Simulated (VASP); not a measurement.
# Al2Zn (P-3m1) in VASP: settings compared

The runs below take Al2Zn through single point, relaxation of cell and atoms, with PBEsol+D3(BJ), LDA, BLYP+D3(BJ).

Everything below comes from runs of VASP 6.6.1. Logs are shortened: lines on timing, memory, paths and dates and some standing lists are left out, and cuts for length are marked.

## (1) The cell of the first run

Symmetry: P-3m1, No. 164, trigonal system. The conventional cell has a = 2.753 Å, b = 2.753 Å, c = 6.827 Å, α = 90.00°, β = 90.00°, γ = 120.00°. Al (site symmetry 3m) has 9 Al at 2.75 to 2.78 Å and 3 Zn at 2.77 Å within 3.6 Å. Zn (site symmetry -3m) has 6 Zn at 2.75 Å and 6 Al at 2.77 Å within 3.6 Å.

## (2) Single point, PBEsol+D3(BJ)

INCAR

```
PREC = Accurate
ENCUT = 520
EDIFF = 1E-6
ISMEAR = -1
SIGMA = 0.01
LREAL = F
LASPH = T
NELM = 80
ALGO = Normal
ISIF = 2
LWAVE = F
LCHARG = F
GGA = PS
IVDW = 12
NBANDS = 16
```

KPOINTS

```
regular mesh
0
Gamma
  7 7 3
```

POSCAR

```
Al2Zn
1.0
    2.7525360738      0.0000028365      0.0000000000
   -1.3762704934      2.3837647465      0.0000000000
    0.0000000000      0.0000000000      6.8272310005
Al Zn
2 1
Direct
    0.3333333333      0.6666666667      0.3329014886
    0.6666666667      0.3333333333      0.6670985114
    0.0000000000      0.0000000000      0.0000000000
```

Potentials or basis: VASP PAW PBE potentials, release 64 (Al, Zn).

Run with:

```console
cat potpaw_PBE.64/Al/POTCAR potpaw_PBE.64/Zn/POTCAR > POTCAR
mpirun -np 1 vasp_std > vasp.out
```

OUTCAR:

```text
PREC = Accurate
   ENCUT = 520
   EDIFF = 1E-6
   ISMEAR = -1
   LREAL = F
   LASPH = T
   NELM = 80
   ISIF = 2
   GGA = PS
   IVDW = 12
 IVDW          = 12

 ion  position               nearest neighbor table
   1  0.333  0.667  0.333-   3 2.77   3 2.77   3 2.77   2 2.78   2 2.78   2 2.78
   2  0.667  0.333  0.667-   3 2.77   3 2.77   3 2.77   1 2.78   1 2.78   1 2.78
   3  0.000  0.000  0.000-   1 2.77   2 2.77   2 2.77   1 2.77   2 2.77   1 2.77

  LATTYP: Found a hexagonal cell.
 ALAT       =     2.7525360738
 C/A-ratio  =     2.4803420618

  Lattice vectors:

 A1 = (   2.7525360738,   0.0000028365,   0.0000000000)
 A2 = (  -1.3762704934,   2.3837647465,   0.0000000000)
 A3 = (   0.0000000000,   0.0000000000,   6.8272310005)

Analysis of symmetry for initial positions (statically):
=====================================================================
 Subroutine PRICEL returns:
 Original cell was already a primitive cell.

 Routine SETGRP: Setting up the symmetry group for a
 hexagonal supercell.

 Subroutine GETGRP returns: Found 12 space group operations
 (whereof 12 operations were pure point group operations)
 out of a pool of 24 trial point group operations.

The static configuration has the point symmetry D_3d.

Analysis of symmetry for dynamics (positions and initial velocities):
=====================================================================
 Subroutine PRICEL returns:
 Original cell was already a primitive cell.

 Routine SETGRP: Setting up the symmetry group for a
 hexagonal supercell.

 Subroutine GETGRP returns: Found 12 space group operations
 (whereof 12 operations were pure point group operations)
 out of a pool of 24 trial point group operations.

The dynamic configuration has the point symmetry D_3d.

 Subroutine INISYM returns: Found 12 space group operations
 (whereof 12 operations are pure point group operations),
 and found     1 'primitive' translations

----------------------------------------------------------------------------------------

                                     Primitive cell

  volume of cell :      44.7962

  direct lattice vectors                    reciprocal lattice vectors
[... 79 lines left out ...]
   LNONCOLLINEAR =      F non collinear calculations
   LSORBIT =      F    spin-orbit coupling
   LASPH  =      T    aspherical Exc in radial PAW
   ENCUT  =  520.0 eV  38.22 Ry    6.18 a.u.   5.12  5.12 12.69*2*pi/ulx,y,z
   NELM   =     80;   NELMIN=  2; NELMDL= -5     # of ELM steps
   EDIFF  = 0.1E-05   stopping-criterion for ELM
   LREAL  =      F    real-space projection
   EDIFFG = 0.1E-04   stopping-criterion for IOM
   NSW    =      0    number of steps for IOM
   IBRION =     -1    ionic relax: 0-MD 1-quasi-New 2-CG
   NFREE  =      0    steps in history (QN), initial steepest desc. (CG)
   ISIF   =      2    stress and relaxation
   ISYM   =      2    0-nonsym 1-usesym 2-fastsym
   POTIM  = 0.5000    time-step for ionic-motion
   TEBEG  =    0.0;   TEEND  =   0.0 temperature during run
   PSTRESS=    0.0 pullay stress
   NELECT =      18.0000    total number of electrons
   NUPDOWN=      -1.0000    fix difference up-down
   EMIN   =  10.00;   EMAX   =-10.00  energy-range for DOS
   EFERMI =   0.00;   METHOD = LEGACY
   ISMEAR =    -1;   SIGMA  =   0.01  broadening in eV -4-tet -1-fermi 0-gaus
   EFERMI_NEDOS =   21; number of points for ismear=-14 and -15
   IALGO  =     38    algorithm
   IMIX   =      4    mixing-type and parameters
     AMIX     =   0.40;   BMIX     =  1.00
     AMIX_MAG =   1.60;   BMIX_MAG =  1.00
  volume/ion in A,a.u.               =      14.93       100.77
  Fermi-wavevector in a.u.,A,eV,Ry     =   1.208051  2.282885 19.856166  1.459387
  Thomas-Fermi vector in A             =   2.343670
   LORBIT       =      0    0 simple, 1 ext, 2 COOP (PROOUT), +10 PAW based schemes
   GGA     = PS    functional components
   LHFCALC =     F    Hartree Fock is set to
   AEXX    =    0.0000 exact exchange contribution
   IVDW    =    12    specifies the selected vdW correction
   LEPSILON=     F    determine dielectric tensor
   LRPA    =     F    only Hartree local field effects (RPA)
 non-spin polarized calculation
  energy-cutoff  :      520.00
  volume of cell :       44.80
 maximum number of plane-waves:      1227
   NGX = 11   NGY = 11   NGZ = 25

 number of electron      17.9999998 magnetization

 Free energy of the ion-electron system (eV)
  ---------------------------------------------------
  ext. energy  EPLUGINS =         0.00000000
  ---------------------------------------------------
  free energy    TOTEN  =        -9.70712249 eV

  energy without entropy =       -9.70587184  energy(sigma->0) =       -9.70649717

 E-fermi :   6.9142     XC(G=0): -11.0211

 val. band max:        6.9114370895   @ k =   0.2857   0.2857   0.3333
 cond. band min:       6.9482912464   @ k =   0.4286  -0.0000   0.3333
 fundamental gap:      0.0368541569
 Fermi energy:         6.9142157620

 k-point     1 :       0.0000    0.0000    0.0000
  band No.  band energies     occupation
      1      -4.4017      2.00000
      2      -1.6251      2.00000
      3      -1.2555      2.00000
      4      -0.6742      2.00000
      5      -0.6742      2.00000
      6      -0.3808      2.00000
[... 357 lines left out ...]
      3      -0.6805      2.00000
      4      -0.5871      2.00000
      5      -0.5225      2.00000
      6       2.3948      2.00000
[... 8 lines left out ...]
     15      11.7940      0.00000
     16      14.3228      0.00000

------------------------ aborting loop because EDIFF is reached ----------------------------------------

 Edisp (eV)   -1.06740

 E8    (eV) :    -0.7090

  FORCE on cell =-STRESS in cart. coord.  units (eV):
  Direction    XX          YY          ZZ          XY          YZ          ZX
  --------------------------------------------------------------------------------------
  -------------------------------------------------------------------------------------
  Total       0.05738     0.05738     0.05256    -0.00000    -0.00000     0.00000
  in kB       2.05232     2.05232     1.87987    -0.00000    -0.00000     0.00000
  external pressure =        1.99 kB  Pullay stress =        0.00 kB

 VOLUME and BASIS-vectors are now :
 -----------------------------------------------------------------------------
  energy-cutoff  :      520.00
  volume of cell :       44.80
      direct lattice vectors                 reciprocal lattice vectors
     2.752536074  0.000002836  0.000000000     0.363301108  0.209752492  0.000000000
    -1.376270493  2.383764746  0.000000000    -0.000000432  0.419504234  0.000000000
     0.000000000  0.000000000  6.827231001     0.000000000  0.000000000  0.146472267

 POSITION                                       TOTAL-FORCE (eV/Angst)
 -----------------------------------------------------------------------------------
     -0.00000      1.58918      2.27280         0.000000      0.000000     -0.000770
      1.37627      0.79459      4.55444        -0.000000     -0.000000      0.000770
      0.00000      0.00000      0.00000        -0.000000      0.000000      0.000000
 -----------------------------------------------------------------------------------
    total drift:                               -0.000000      0.000000     -0.000000

  FREE ENERGIE OF THE ION-ELECTRON SYSTEM (eV)
  ---------------------------------------------------
  free  energy   TOTEN  =       -10.7745240366 eV

  energy  without entropy=      -10.7732733854  energy(sigma->0) =      -10.77389871
```

OSZICAR:

```text
N       E                     dE             d eps       ncg     rms          rms(c)
DAV:   1     0.552665276688E+02    0.55267E+02   -0.83082E+03   648   0.126E+03
DAV:   2    -0.833500815190E+01   -0.63602E+02   -0.59221E+02   672   0.220E+02
DAV:   3    -0.105867289782E+02   -0.22517E+01   -0.22411E+01   816   0.412E+01
DAV:   4    -0.106113239694E+02   -0.24595E-01   -0.24589E-01   776   0.400E+00
DAV:   5    -0.106118799225E+02   -0.55595E-03   -0.55595E-03   864   0.635E-01    0.453E+00
DAV:   6    -0.982484299676E+01    0.78704E+00   -0.49421E+00   792   0.547E+01    0.427E+00
DAV:   7    -0.972544199017E+01    0.99401E-01   -0.42891E-01   816   0.137E+01    0.180E+00
DAV:   8    -0.970935076040E+01    0.16091E-01   -0.30005E-02   832   0.217E+00    0.401E-01
DAV:   9    -0.970716309129E+01    0.21877E-02   -0.39552E-03   816   0.163E+00    0.715E-02
DAV:  10    -0.970712612303E+01    0.36968E-04   -0.41640E-04   840   0.432E-01    0.535E-02
DAV:  11    -0.970712577472E+01    0.34832E-06   -0.38079E-05   736   0.410E-02    0.910E-03
DAV:  12    -0.970712242546E+01    0.33493E-05   -0.10187E-05   832   0.717E-02    0.703E-03
DAV:  13    -0.970712249480E+01   -0.69338E-07   -0.79585E-07   432   0.749E-03
   1 F= -.10774524E+02 E0= -.10773899E+02  d E =-.125065E-02
```

Wall time 10 s (1 thread of Intel Xeon Platinum 8488C (Sapphire Rapids), shared host); peak memory 0.16 GiB.

Results:

```
Free energy                : -10.7745 eV
Pressure                   : 0.2 GPa
Band gap on the k mesh     : zero (band 9 reaches 9.52 eV, above the bottom of band 10 at 5.97 eV)
Dispersion energy per atom : -0.356 eV
```

Levels at points of the mesh, in eV from the Fermi level:
```
           k point  band 5  band 6  band 7  band 8  band 9  band 10  band 11  band 12  band 13  band 14
(0.00, 0.00, 0.00)   -7.59   -7.30   -7.23   -7.23    1.16     1.83    12.33    12.33    12.65    12.65
```

Caveat: the k points lie up to 0.38 Å⁻¹ apart; the PAW data sets were made with another functional, which shifts forces and pressure a little; pairwise dispersion overbinds metals, which lowers pressure and volume.

## (3) Relaxation of cell and atoms, LDA

This run uses another cell than the first one, of 15.45 Å³/atom, 1.035 times its volume.

INCAR

```
PREC     = Accurate       # precision mode
ENCUT    = 600            # plane-wave cutoff, eV
EDIFF    = 1E-7           # SCF threshold, eV
ISMEAR   = -1             # smearing method
SIGMA    = 0.01           # smearing width, eV
LREAL    = F              # projectors in reciprocal space
LASPH    = T              # aspherical terms in the spheres
NELM     = 60             # most SCF steps
ALGO     = Normal         # electronic algorithm
ISIF     = 3              # what is computed and relaxed
LWAVE    = F              # write WAVECAR
LCHARG   = F              # write CHGCAR
IBRION   = 2              # ionic algorithm
NSW      = 80             # ionic steps
EDIFFG   = -0.01          # ionic threshold
```

KPOINTS is that of step 2.

POSCAR

```
Al2Zn
1.0
    2.8013100000      0.0000000000      0.0000000000
   -1.4006600000      2.4260100000      0.0000000000
    0.0000000000      0.0000000000      6.8219400000
Al Zn
2 1
Direct
    0.3333333333      0.6666666667      0.3315100000
    0.6666666667      0.3333333333      0.6684900000
    0.0000000000      0.0000000000      0.0000000000
```

Potentials or basis: VASP PAW LDA potentials, release 64 (Al, Zn).

Run with:

```console
cat potpaw_LDA.64/Al/POTCAR potpaw_LDA.64/Zn/POTCAR > POTCAR
mpirun -np 1 vasp_std > vasp.out
```

It took 53 s on 1 thread of Intel Xeon Platinum 8488C (Sapphire Rapids), shared host; peak memory 0.16 GiB.

It converged, with:

| Property | Result |
| --- | --- |
| Free energy | -10.2179 eV |
| Relaxed volume | 15.21 Å³/atom |
| Relaxed cell | a = 2.763 Å, b = 2.763 Å, c = 6.899 Å, α = 90.00°, β = 90.00°, γ = 120.00° |
| Space group after relaxing (to 0.05 Å) | P-3m1 (No. 164) |
| Energy gained by relaxing | 4.5 meV/atom |
| Ionic steps | 11 |
| Pressure after relaxing | 0.0 GPa |
| Largest force after relaxing | 0.006 eV/Å |
| Band gap on the k mesh | zero (band 9 reaches 9.15 eV, above the bottom of band 10 at 5.67 eV) |

Forces in eV/Å, atoms in the order of the input:
```
Al   0.000  0.000 -0.006
Al   0.000  0.000  0.006
Zn   0.000  0.000  0.000
```

The path:
| step | energy change (eV) | largest force (eV/Å) | pressure (GPa) | volume (Å³) |
| --- | --- | --- | --- | --- |
| 1 | 0.0000 | 0.0037 | -1.93 | 46.36 |
| 2 | -0.0092 | 0.0423 | 0.48 | 45.12 |
| 3 | -0.0092 | 0.0422 | 0.44 | 45.14 |
| 4 | -0.0111 | 0.0599 | 0.87 | 44.97 |
| 5 | -0.0114 | 0.0525 | 0.72 | 45.02 |
| 6 | -0.0125 | 0.0530 | -0.08 | 45.42 |
| 7 | -0.0125 | 0.0533 | -0.05 | 45.44 |
| 8 | -0.0126 | 0.0544 | -0.11 | 45.48 |
| 9 | -0.0129 | 0.0399 | -0.05 | 45.48 |
| 10 | -0.0133 | 0.0045 | 0.17 | 45.47 |
| 11 | -0.0134 | 0.0064 | -0.04 | 45.63 |

Final structure:
```cif
data_structure
_symmetry_space_group_name_H-M 'P 1'
_symmetry_Int_Tables_number 1
_cell_length_a 2.7634
_cell_length_b 2.7634
_cell_length_c 6.8989
_cell_angle_alpha 90.000
_cell_angle_beta 90.000
_cell_angle_gamma 120.000
_cell_volume 45.63
loop_
_atom_site_label
_atom_site_type_symbol
_atom_site_fract_x
_atom_site_fract_y
_atom_site_fract_z
_atom_site_occupancy
Al1 Al 0.33333 0.66667 0.33424 1
Al2 Al 0.66667 0.33333 0.66576 1
Zn1 Zn 0.00000 0.00000 0.00000 1
```

Levels at points of the mesh, in eV from the Fermi level:
```
           k point  band 5  band 6  band 7  band 8  band 9  band 10  band 11  band 12  band 13
(0.00, 0.00, 0.00)   -7.69   -7.33   -7.33   -7.32    1.05     1.62    12.22    12.22    12.43
```

Caveat: the k points lie up to 0.38 Å⁻¹ apart in the final cell.

[end of part 1 of 3]
